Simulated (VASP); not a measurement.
# K2Pt (Fm-3m) in VASP: a series of runs, part 2 of 2

VASP 6.6.1.

### Step 3. Relaxation of cell and atoms, r2SCAN

This run uses another cell than the first one, of 36.05 Å³/atom, 1.003 times its volume.

File POSCAR:

```
K2Pt
1.0
    0.0000000000      3.7814630000      3.7814630000
    3.7814630000      0.0000000000      3.7814630000
    3.7814630000      3.7814630000      0.0000000000
K Pt
2 1
Direct
    0.7500000000      0.7500000000      0.7500000000
    0.2500000000      0.2500000000      0.2500000000
    0.0000000000      0.0000000000      0.0000000000
```

File INCAR.step1:

```
SYSTEM = K2Pt
PREC = Accurate
ENCUT = 600
ISMEAR = 0
SIGMA = 0.02
LREAL = .FALSE.
LASPH = .TRUE.
NELM = 100
GGA = PE
ALGO = Normal
EDIFF = 1E-4
LWAVE = .TRUE.
LCHARG = .FALSE.
```

File INCAR.step2:

```
SYSTEM = K2Pt
PREC = Accurate
ENCUT = 600
EDIFF = 1E-7
ISMEAR = 0
SIGMA = 0.02
LREAL = .FALSE.
LASPH = .TRUE.
NELM = 100
ALGO = Normal
ISIF = 3
LWAVE = .FALSE.
LCHARG = .FALSE.
METAGGA = R2SCAN
LMIXTAU = .TRUE.
IBRION = 2
NSW = 70
EDIFFG = -0.02
ISTART = 1
```

File KPOINTS:

```
Automatic mesh
0
G
  6 6 6
  0 0 0
```

Potentials or basis: VASP PAW PBE potentials, release 64 (K_sv, Pt).

Launch:

```sh
cat potpaw_PBE.64/K_sv/POTCAR potpaw_PBE.64/Pt/POTCAR > POTCAR
cp INCAR.step1 INCAR
mpirun -np 1 vasp_std > vasp.out
cp INCAR.step2 INCAR
mpirun -np 1 vasp_std > vasp.out
```

OUTCAR:

```text
SYSTEM = K2Pt
   PREC = Accurate
   ENCUT = 600
   EDIFF = 1E-7
   ISMEAR = 0
   LREAL = .FALSE.
   LASPH = .TRUE.
   NELM = 100
   ISIF = 3
   METAGGA = R2SCAN
   IBRION = 2
   NSW = 70
   EDIFFG = -0.02
   ISTART = 1

 ion  position               nearest neighbor table
   1  0.750  0.750  0.750-   3 3.27   3 3.27   3 3.27   3 3.27   2 3.78   2 3.78   2 3.78   2 3.78
                             2 3.78   2 3.78
   2  0.250  0.250  0.250-   3 3.27   3 3.27   3 3.27   3 3.27   1 3.78   1 3.78   1 3.78   1 3.78
                             1 3.78   1 3.78
   3  0.000  0.000  0.000-   1 3.27   1 3.27   1 3.27   2 3.27   2 3.27   2 3.27   2 3.27   1 3.27

  LATTYP: Found a face centered cubic cell.
 ALAT       =     7.5629260000

  Lattice vectors:

 A1 = (   0.0000000000,   3.7814630000,   3.7814630000)
 A2 = (   3.7814630000,   0.0000000000,   3.7814630000)
 A3 = (   3.7814630000,   3.7814630000,   0.0000000000)

Analysis of symmetry for initial positions (statically):
=====================================================================
 Subroutine PRICEL returns:
 Original cell was already a primitive cell.

 Routine SETGRP: Setting up the symmetry group for a
 face centered cubic supercell.

 Subroutine GETGRP returns: Found 48 space group operations
 (whereof 48 operations were pure point group operations)
 out of a pool of 48 trial point group operations.

The static configuration has the point symmetry O_h .

Analysis of symmetry for dynamics (positions and initial velocities):
=====================================================================
 Subroutine PRICEL returns:
 Original cell was already a primitive cell.

 Routine SETGRP: Setting up the symmetry group for a
 face centered cubic supercell.

 Subroutine GETGRP returns: Found 48 space group operations
 (whereof 48 operations were pure point group operations)
 out of a pool of 48 trial point group operations.

The dynamic configuration has the point symmetry O_h .

 Subroutine INISYM returns: Found 48 space group operations
 (whereof 48 operations are pure point group operations),
 and found     1 'primitive' translations

----------------------------------------------------------------------------------------

                                     Primitive cell

  volume of cell :     108.1458

  direct lattice vectors                    reciprocal lattice vectors
     0.000000000  3.781463000  3.781463000    -0.132223957  0.132223957  0.132223957
     3.781463000  0.000000000  3.781463000     0.132223957 -0.132223957  0.132223957
     3.781463000  3.781463000  0.000000000     0.132223957  0.132223957 -0.132223957

  length of vectors
     5.347796260  5.347796260  5.347796260     0.229018611  0.229018611  0.229018611

  position of ions in fractional coordinates (direct lattice)
     0.750000000  0.750000000  0.750000000
     0.250000000  0.250000000  0.250000000
     0.000000000  0.000000000  0.000000000

  ion indices of the primitive-cell ions
   primitive index   ion index
                 1           1
                 2           2
                 3           3

[... 25 lines left out ...]

 Following reciprocal coordinates:
            Coordinates               Weight
  0.000000  0.000000  0.000000      1.000000
  0.166667  0.000000  0.000000      8.000000
  0.333333  0.000000  0.000000      8.000000
  0.500000  0.000000  0.000000      4.000000
  0.166667  0.166667  0.000000      6.000000
  0.333333  0.166667  0.000000     24.000000
[... 8 lines left out ...]
 -0.333333  0.333333  0.166667     24.000000
 -0.333333  0.500000  0.166667     12.000000
   k-points           NKPTS =     16   k-points in BZ     NKDIM =     16   number of bands    NBANDS=     18
   number of dos      NEDOS =    301   number of ions     NIONS =      3
   total plane-waves  NPLWV = 110592
   dimension x,y,z NGX =    48 NGY =   48 NGZ =   48
   dimension x,y,z NGXF=    96 NGYF=   96 NGZF=   96
   ions per type =               2   1
   NGX,Y,Z   is equivalent  to a cutoff of  14.92, 14.92, 14.92 a.u.
   NGXF,Y,Z  is equivalent  to a cutoff of  29.84, 29.84, 29.84 a.u.
 SYSTEM =  K2Pt
   PREC   = accura    normal or accurate (medium, high low for compatibility)
   ISTART =      1    job   : 0-new  1-cont  2-samecut
   ICHARG =      0    charge: 1-file 2-atom 10-const
   ISPIN  =      1    spin polarized calculation?
   LNONCOLLINEAR =      F non collinear calculations
   LSORBIT =      F    spin-orbit coupling
   LASPH  =      T    aspherical Exc in radial PAW
   ENCUT  =  600.0 eV  44.10 Ry    6.64 a.u.  10.68 10.68 10.68*2*pi/ulx,y,z
   NELM   =    100;   NELMIN=  2; NELMDL=  0     # of ELM steps
   EDIFF  = 0.1E-06   stopping-criterion for ELM
   LREAL  =      F    real-space projection
   EDIFFG = -.2E-01   stopping-criterion for IOM
   NSW    =     70    number of steps for IOM
   IBRION =      2    ionic relax: 0-MD 1-quasi-New 2-CG
   NFREE  =      1    steps in history (QN), initial steepest desc. (CG)
   ISIF   =      3    stress and relaxation
   ISYM   =      2    0-nonsym 1-usesym 2-fastsym
   POTIM  = 0.5000    time-step for ionic-motion
   TEBEG  =    0.0;   TEEND  =   0.0 temperature during run
   PSTRESS=    0.0 pullay stress
   NELECT =      28.0000    total number of electrons
   NUPDOWN=      -1.0000    fix difference up-down
   EMIN   =  10.00;   EMAX   =-10.00  energy-range for DOS
   EFERMI =   0.00;   METHOD = LEGACY
   ISMEAR =     0;   SIGMA  =   0.02  broadening in eV -4-tet -1-fermi 0-gaus
   EFERMI_NEDOS =   21; number of points for ismear=-14 and -15
   IALGO  =     38    algorithm
   IMIX   =      4    mixing-type and parameters
     AMIX     =   0.40;   BMIX     =  1.00
     AMIX_MAG =   1.60;   BMIX_MAG =  1.00
  volume/ion in A,a.u.               =      36.05       243.27
  Fermi-wavevector in a.u.,A,eV,Ry     =   1.043416  1.971771 14.812904  1.088718
  Thomas-Fermi vector in A             =   2.178125
   LORBIT       =      0    0 simple, 1 ext, 2 COOP (PROOUT), +10 PAW based schemes
   METAGGA = R2SCAN    functional components
   LHFCALC =     F    Hartree Fock is set to
   AEXX    =    0.0000 exact exchange contribution
   IVDW    =     0    specifies the selected vdW correction
   LEPSILON=     F    determine dielectric tensor
   LRPA    =     F    only Hartree local field effects (RPA)
 conjugate gradient relaxation of ions
 non-spin polarized calculation
 Gauss-broadening in eV      SIGMA  =   0.02
  energy-cutoff  :      600.00
  volume of cell :      108.15
 maximum number of plane-waves:      3695
 NGX is ok and might be reduce to    48
   NGX = 21   NGY = 21   NGZ = 21

 number of electron      28.0000001 magnetization

 Free energy of the ion-electron system (eV)
  ---------------------------------------------------
  ext. energy  EPLUGINS =         0.00000000
  ---------------------------------------------------
  free energy    TOTEN  =       -63.61677763 eV

  energy without entropy =      -63.61677763  energy(sigma->0) =      -63.61677763

 E-fermi :   0.3648     XC(G=0):  -7.9969

 val. band max:        0.2492201195   @ k =   0.5000   0.5000   0.0000
 cond. band min:       1.7843509789   @ k =   0.5000   0.0000   0.0000
 fundamental gap:      1.5351308594
 Fermi energy:         0.3648131981

 k-point     1 :       0.0000    0.0000    0.0000
  band No.  band energies     occupation
      1     -30.9248      2.00000
      2     -30.8618      2.00000
      3     -13.7540      2.00000
      4     -13.7540      2.00000
      5     -13.7540      2.00000
      6     -13.5420      2.00000
[... 313 lines left out ...]
      5     -13.7214      2.00000
      6     -13.5880      2.00000
[... 10 lines left out ...]
     17       3.7701      0.00000
     18       5.4304      0.00000

------------------------ aborting loop because EDIFF is reached ----------------------------------------

  FORCE on cell =-STRESS in cart. coord.  units (eV):
  Direction    XX          YY          ZZ          XY          YZ          ZX
  --------------------------------------------------------------------------------------
  -------------------------------------------------------------------------------------
  Total       -0.0153667     -0.0153667     -0.0153667      0.0000000     -0.0000000     -0.0000000
  in kB       -0.2276571     -0.2276571     -0.2276571      0.0000000     -0.0000000     -0.0000000
  external PRESSURE =      -0.2276571 kB  Pullay stress =       0.0000000 kB

 VOLUME and BASIS-vectors are now :
 -----------------------------------------------------------------------------
  energy-cutoff  :      600.00
  volume of cell :      108.15
      direct lattice vectors                 reciprocal lattice vectors
     0.000000000  3.781463000  3.781463000    -0.132223957  0.132223957  0.132223957
     3.781463000  0.000000000  3.781463000     0.132223957 -0.132223957  0.132223957
     3.781463000  3.781463000  0.000000000     0.132223957  0.132223957 -0.132223957

 POSITION                                       TOTAL-FORCE (eV/Angst)
 -----------------------------------------------------------------------------------
      5.67219      5.67219      5.67219        -0.000000     -0.000000     -0.000000
      1.89073      1.89073      1.89073         0.000000      0.000000      0.000000
      0.00000      0.00000      0.00000        -0.000000      0.000000     -0.000000
 -----------------------------------------------------------------------------------
    total drift:                               -0.000000     -0.000000      0.000000

  FREE ENERGIE OF THE ION-ELECTRON SYSTEM (eV)
  ---------------------------------------------------
  free  energy   TOTEN  =       -63.6167776338 eV

  energy  without entropy=      -63.6167776338  energy(sigma->0) =      -63.61677763

 reached required accuracy - stopping structural energy minimisation
```

Run time: 2.1 min. Hardware: 1 thread of Intel Xeon 6975P-C (Granite Rapids), shared host; peak memory 0.37 GiB.

Results:

```
Free energy             : -63.6168 eV
Pressure after relaxing : 0.0 GPa
Band gap on the k mesh  : 1.54 eV, indirect (least direct gap 1.60 eV)
```

Final structure:
```
K Pt
1.0
     0.00000    3.78146    3.78146
     3.78146    0.00000    3.78146
     3.78146    3.78146    0.00000
K Pt
2 1
Direct
  0.75000 0.75000 0.75000
  0.25000 0.25000 0.25000
  0.00000 0.00000 0.00000
```

Levels at points of the mesh, in eV from the valence-band top:
```tsv
k point	band 12	band 13	band 14	band 15	band 16	band 17
(0.00, 0.00, 0.00)	-0.05	-0.05	-0.05	3.75	3.75	3.75
(0.50, 0.00, 0.00)	-0.13	-0.06	-0.06	1.54	4.44	4.44
(0.50, 0.50, 0.00)	-0.05	-0.05	0.00	1.88	3.95	4.41
```

Caveat: the relaxation stopped at its first step, so nothing moved; the PAW data sets were made with another functional, which shifts forces and pressure a little; spin-orbit coupling is left out, which moves the levels of the heavy elements. r2SCAN opens gaps a little over a GGA but as a rule still falls short of measured ones.
